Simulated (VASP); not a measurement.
# TbNi5 (mp) (P6/mmm) in VASP: single point with PBEsol

Aim: the single point of TbNi5 (mp) with PBEsol.

All numbers are computed with VASP 6.6.1; they aren't measurements. Logs are shortened: lines on timing, memory, paths and dates and some standing lists are left out, and cuts for length are marked.

**1. The structure**

It takes space group P6/mmm (No. 191, hexagonal). The conventional cell has a = 4.894 Å, b = 4.894 Å, c = 3.966 Å, α = 90.00°, β = 90.00°, γ = 120.00°. Tb (site symmetry 6/mmm) is surrounded by 18 Ni at 2.83 to 3.15 Å. Ni (site symmetry mmm) has 8 Ni at 2.43 to 2.45 Å as nearest neighbours. Around Ni (site symmetry -6m2) lie 6 Ni at 2.43 Å.

**2. Single point, PBEsol, collinear spin, typed start**

The input, INCAR:

```
ALGO = Normal
EDIFF = 1E-7
ENCUT = 520
GGA = PS
ISIF = 2
ISMEAR = 0
ISPIN = 2
LASPH = True
LCHARG = True
LELF = True
LMAXMIX = 6
LORBIT = 11
LREAL = False
LVHAR = True
LWAVE = False
MAGMOM = 6 0.8 0.8 0.8 0.8 0.8
NBANDS = 48
NELM = 150
PREC = Accurate
SIGMA = 0.1
```

The input, KPOINTS:

```
k-points
0
Gamma
  6 6 4
```

The input, POSCAR:

```
TbNi5
1.0
    4.8940000000      0.0000000000      0.0000000000
   -2.4470000000      4.2383283260      0.0000000000
    0.0000000000      0.0000000000      3.9660000000
Tb Ni
1 5
Direct
    0.0000000000      0.0000000000      0.0000000000
    0.5000000000      0.0000000000      0.5000000000
    0.5000000000      0.5000000000      0.5000000000
    0.0000000000      0.5000000000      0.5000000000
    0.3333333330      0.6666666670      0.0000000000
    0.6666666670      0.3333333330      0.0000000000
```

Potentials or basis: VASP PAW PBE potentials, release 64 (Tb, Ni).

Run with:

```
$ cat potpaw_PBE.64/Tb/POTCAR potpaw_PBE.64/Ni/POTCAR > POTCAR
$ mpirun -np 1 vasp_std > vasp.out
```

OUTCAR:

```text
EDIFF = 1E-7
   ENCUT = 520
   GGA = PS
   ISIF = 2
   ISMEAR = 0
   ISPIN = 2
   LASPH = True
   LORBIT = 11
   LREAL = False
   NELM = 150
   PREC = Accurate

 ion  position               nearest neighbor table
   1  0.000  0.000  0.000-   5 2.83   6 2.83   5 2.83   6 2.83   6 2.83   5 2.83   3 3.15   4 3.15
                             4 3.15   3 3.15   4 3.15   4 3.15   3 3.15   3 3.15   2 3.15   2 3.15
   2  0.500  0.000  0.500-   5 2.43   6 2.43   5 2.43   6 2.43   3 2.45   4 2.45   3 2.45   4 2.45
                             1 3.15   1 3.15   1 3.15   1 3.15
   3  0.500  0.500  0.500-   5 2.43   6 2.43   5 2.43   6 2.43   2 2.45   2 2.45   4 2.45   4 2.45
                             1 3.15   1 3.15   1 3.15   1 3.15
   4  0.000  0.500  0.500-   5 2.43   6 2.43   5 2.43   6 2.43   2 2.45   2 2.45   3 2.45   3 2.45
                             1 3.15   1 3.15   1 3.15   1 3.15
   5  0.333  0.667  0.000-   2 2.43   2 2.43   4 2.43   4 2.43   3 2.43   3 2.43   6 2.83   6 2.83
                             1 2.83   1 2.83   1 2.83   6 2.83
   6  0.667  0.333  0.000-   2 2.43   2 2.43   4 2.43   4 2.43   3 2.43   3 2.43   5 2.83   5 2.83
                             1 2.83   1 2.83   1 2.83   5 2.83

  LATTYP: Found a hexagonal cell.
 ALAT       =     4.8940000000
 C/A-ratio  =     0.8103800572

  Lattice vectors:

 A1 = (   4.8940000000,   0.0000000000,   0.0000000000)
 A2 = (  -2.4470000000,   4.2383283260,   0.0000000000)
 A3 = (   0.0000000000,   0.0000000000,   3.9660000000)

Analysis of symmetry for initial positions (statically):
=====================================================================
 Subroutine PRICEL returns:
 Original cell was already a primitive cell.

 Routine SETGRP: Setting up the symmetry group for a
 hexagonal supercell.

 Subroutine GETGRP returns: Found 24 space group operations
 (whereof 24 operations were pure point group operations)
 out of a pool of 24 trial point group operations.

The static configuration has the point symmetry D_6h.

Analysis of symmetry for dynamics (positions and initial velocities):
=====================================================================
 Subroutine PRICEL returns:
 Original cell was already a primitive cell.

 Routine SETGRP: Setting up the symmetry group for a
 hexagonal supercell.

 Subroutine GETGRP returns: Found 24 space group operations
 (whereof 24 operations were pure point group operations)
 out of a pool of 24 trial point group operations.

The dynamic configuration has the point symmetry D_6h.

Analysis of structural, dynamic, and magnetic symmetry:
=====================================================================
 Subroutine PRICEL returns:
 Original cell was already a primitive cell.

 Routine SETGRP: Setting up the symmetry group for a
 hexagonal supercell.

 Subroutine GETGRP returns: Found 24 space group operations
 (whereof 24 operations were pure point group operations)
 out of a pool of 24 trial point group operations.

The overall configuration has the point symmetry D_6h.

 Subroutine INISYM returns: Found 24 space group operations
 (whereof 24 operations are pure point group operations),
 and found     1 'primitive' translations

----------------------------------------------------------------------------------------

                                     Primitive cell

  volume of cell :      82.2643

  direct lattice vectors                    reciprocal lattice vectors
     4.894000000  0.000000000  0.000000000     0.204331835  0.117971040  0.000000000
    -2.447000000  4.238328326  0.000000000     0.000000000  0.235942080  0.000000000
     0.000000000  0.000000000  3.966000000     0.000000000  0.000000000  0.252143217

  length of vectors
     4.894000000  4.894000000  3.966000000     0.235942080  0.235942080  0.252143217

[... 49 lines left out ...]
  0.166667  0.166667  0.000000      6.000000
  0.333333  0.166667  0.000000     12.000000
[... 13 lines left out ...]
  0.333333  0.166667  0.500000     12.000000
  0.333333  0.333333  0.500000      2.000000
   k-points           NKPTS =     21   k-points in BZ     NKDIM =     21   number of bands    NBANDS=     48
   number of dos      NEDOS =    301   number of ions     NIONS =      6
   total plane-waves  NPLWV =  38880
   dimension x,y,z NGX =    36 NGY =   36 NGZ =   30
   dimension x,y,z NGXF=    72 NGYF=   72 NGZF=   60
   ions per type =               1   5
   NGX,Y,Z   is equivalent  to a cutoff of  12.23, 12.23, 12.58 a.u.
   NGXF,Y,Z  is equivalent  to a cutoff of  24.46, 24.46, 25.15 a.u.
 SYSTEM =  unknown system
   PREC   = accura    normal or accurate (medium, high low for compatibility)
   ISTART =      0    job   : 0-new  1-cont  2-samecut
   ICHARG =      2    charge: 1-file 2-atom 10-const
   ISPIN  =      2    spin polarized calculation?
   LNONCOLLINEAR =      F non collinear calculations
   LSORBIT =      F    spin-orbit coupling
   LASPH  =      T    aspherical Exc in radial PAW
   ENCUT  =  520.0 eV  38.22 Ry    6.18 a.u.   9.10  9.10  7.37*2*pi/ulx,y,z
   NELM   =    150;   NELMIN=  2; NELMDL= -5     # of ELM steps
   EDIFF  = 0.1E-06   stopping-criterion for ELM
   LREAL  =      F    real-space projection
   EDIFFG = 0.1E-05   stopping-criterion for IOM
   NSW    =      0    number of steps for IOM
   IBRION =     -1    ionic relax: 0-MD 1-quasi-New 2-CG
   NFREE  =      0    steps in history (QN), initial steepest desc. (CG)
   ISIF   =      2    stress and relaxation
   ISYM   =      2    0-nonsym 1-usesym 2-fastsym
   POTIM  = 0.5000    time-step for ionic-motion
   TEBEG  =    0.0;   TEEND  =   0.0 temperature during run
   PSTRESS=    0.0 pullay stress
   NELECT =      69.0000    total number of electrons
   NUPDOWN=      -1.0000    fix difference up-down
   EMIN   =  10.00;   EMAX   =-10.00  energy-range for DOS
   EFERMI =   0.00;   METHOD = LEGACY
   ISMEAR =     0;   SIGMA  =   0.10  broadening in eV -4-tet -1-fermi 0-gaus
   EFERMI_NEDOS =   21; number of points for ismear=-14 and -15
   IALGO  =     38    algorithm
   IMIX   =      4    mixing-type and parameters
     AMIX     =   0.40;   BMIX     =  1.00
     AMIX_MAG =   1.60;   BMIX_MAG =  1.00
  volume/ion in A,a.u.               =      13.71        92.52
  Fermi-wavevector in a.u.,A,eV,Ry     =   1.543906  2.917559 32.431457  2.383645
  Thomas-Fermi vector in A             =   2.649502
   LORBIT       =     11    0 simple, 1 ext, 2 COOP (PROOUT), +10 PAW based schemes
   GGA     = PS    functional components
   LHFCALC =     F    Hartree Fock is set to
   AEXX    =    0.0000 exact exchange contribution
   IVDW    =     0    specifies the selected vdW correction
   LEPSILON=     F    determine dielectric tensor
   LRPA    =     F    only Hartree local field effects (RPA)
 spin polarized calculation
 Gauss-broadening in eV      SIGMA  =   0.10
  energy-cutoff  :      520.00
  volume of cell :       82.26
 maximum number of plane-waves:      2242
   NGX = 19   NGY = 19   NGZ = 15

 number of electron      69.0000000 magnetization      10.0000000

 number of electron      68.9999942 magnetization       7.6743829

 Free energy of the ion-electron system (eV)
  ---------------------------------------------------
  ext. energy  EPLUGINS =         0.00000000
  ---------------------------------------------------
  free energy    TOTEN  =       -42.37346904 eV

  energy without entropy =      -42.31547096  energy(sigma->0) =      -42.34447000

 E-fermi :   6.9830     XC(G=0): -12.5857

 val. band max:        6.9722548326   @ k =   0.1667   0.1667   0.5000
 cond. band min:       6.9854483289   @ k =   0.3333  -0.0000   0.2500
 fundamental gap:      0.0131934963
 Fermi energy:         6.9830008625

 spin component 1

 k-point     1 :       0.0000    0.0000    0.0000
  band No.  band energies     occupation
      1     -38.9058      1.00000
      2     -15.4425      1.00000
      3     -15.4425      1.00000
      4     -15.3588      1.00000
      5      -0.9267      1.00000
      6       2.5311      1.00000
[... 1018 lines left out ...]
     45      11.2004      0.00000
     46      11.2004      0.00000
 Fermi energy:         6.9830008625

 spin component 2

 k-point     1 :       0.0000    0.0000    0.0000
  band No.  band energies     occupation
      1     -36.3197      1.00000
      2     -13.6362      1.00000
      3     -13.6362      1.00000
      4     -13.5488      1.00000
      5      -0.8778      1.00000
      6       2.8699      1.00000
[... 1018 lines left out ...]
     45      11.6598      0.00000
     46      11.6598      0.00000
 [bands above 46 left out]

------------------------ aborting loop because EDIFF is reached ----------------------------------------

  FORCE on cell =-STRESS in cart. coord.  units (eV):
  Direction    XX          YY          ZZ          XY          YZ          ZX
  --------------------------------------------------------------------------------------
  -------------------------------------------------------------------------------------
  Total       -4.4639727     -4.4639727     -3.9378352      0.0000000      0.0000000     -0.0000000
  in kB      -86.9402408    -86.9402408    -76.6931984      0.0000000      0.0000000     -0.0000000
  external PRESSURE =     -83.5245600 kB  Pullay stress =       0.0000000 kB

 VOLUME and BASIS-vectors are now :
 -----------------------------------------------------------------------------
  energy-cutoff  :      520.00
  volume of cell :       82.26
      direct lattice vectors                 reciprocal lattice vectors
     4.894000000  0.000000000  0.000000000     0.204331835  0.117971040  0.000000000
    -2.447000000  4.238328326  0.000000000     0.000000000  0.235942080  0.000000000
     0.000000000  0.000000000  3.966000000     0.000000000  0.000000000  0.252143217

 POSITION                                       TOTAL-FORCE (eV/Angst)
 -----------------------------------------------------------------------------------
      0.00000      0.00000      0.00000         0.000000      0.000000      0.000000
      2.44700      0.00000      1.98300         0.000000      0.000000      0.000000
      1.22350      2.11916      1.98300         0.000000      0.000000      0.000000
     -1.22350      2.11916      1.98300         0.000000      0.000000      0.000000
     -0.00000      2.82555      0.00000        -0.000000     -0.000000      0.000000
      2.44700      1.41278      0.00000         0.000000      0.000000      0.000000
 -----------------------------------------------------------------------------------
    total drift:                                0.000000      0.000000      0.000000

  FREE ENERGIE OF THE ION-ELECTRON SYSTEM (eV)
  ---------------------------------------------------
  free  energy   TOTEN  =       -42.3734690375 eV

  energy  without entropy=      -42.3154709550  energy(sigma->0) =      -42.34447000

 total charge

# of ion       s       p       d       f       tot
--------------------------------------------------
    1        2.053   5.633   0.537   8.006  16.229
    2        0.532   0.469   8.316   0.000   9.317
    3        0.532   0.469   8.316   0.000   9.317
    4        0.532   0.469   8.316   0.000   9.317
    5        0.536   0.450   8.351   0.000   9.337
    6        0.536   0.450   8.351   0.000   9.337
--------------------------------------------------
tot          4.721   7.940  42.188   8.006  62.855

 magnetization (x)

# of ion       s       p       d       f       tot
--------------------------------------------------
    1       -0.001  -0.054   0.021   5.835   5.800
    2       -0.004  -0.012   0.395   0.000   0.378
    3       -0.004  -0.012   0.395   0.000   0.378
    4       -0.004  -0.012   0.395   0.000   0.378
    5       -0.003  -0.013   0.360   0.000   0.344
    6       -0.003  -0.013   0.360   0.000   0.344
--------------------------------------------------
tot         -0.021  -0.116   1.925   5.835   7.623
```

Run time: 9.9 min. Hardware: 1 thread of Intel Xeon Platinum 8259CL at 2.50GHz (Skylake/Cascade Lake), shared host; peak memory 0.31 GiB.

Results:

```
Free energy                                           : -42.3735 eV
Pressure                                              : -8.4 GPa
Band gap on the k mesh                                : none (metal or under the smearing width)
Net moment                                            : 7.67 μB per cell
Site moments                                          : Tb +5.80; Ni +0.38, +0.34 μB
Valence electrons inside the program's atomic spheres : Tb 16.23; Ni 9.32, 9.34
```

Caveat: the k mesh is coarse (spacing up to 0.40 Å⁻¹), so the values aren't converged; the magnetic or orbital state may not be the lowest; the PAW data sets were made with another functional, which shifts forces and pressure a little; spin-orbit coupling is left out, which moves the levels of the heavy elements; without U or exact exchange the f levels are misplaced, which can shift volumes.
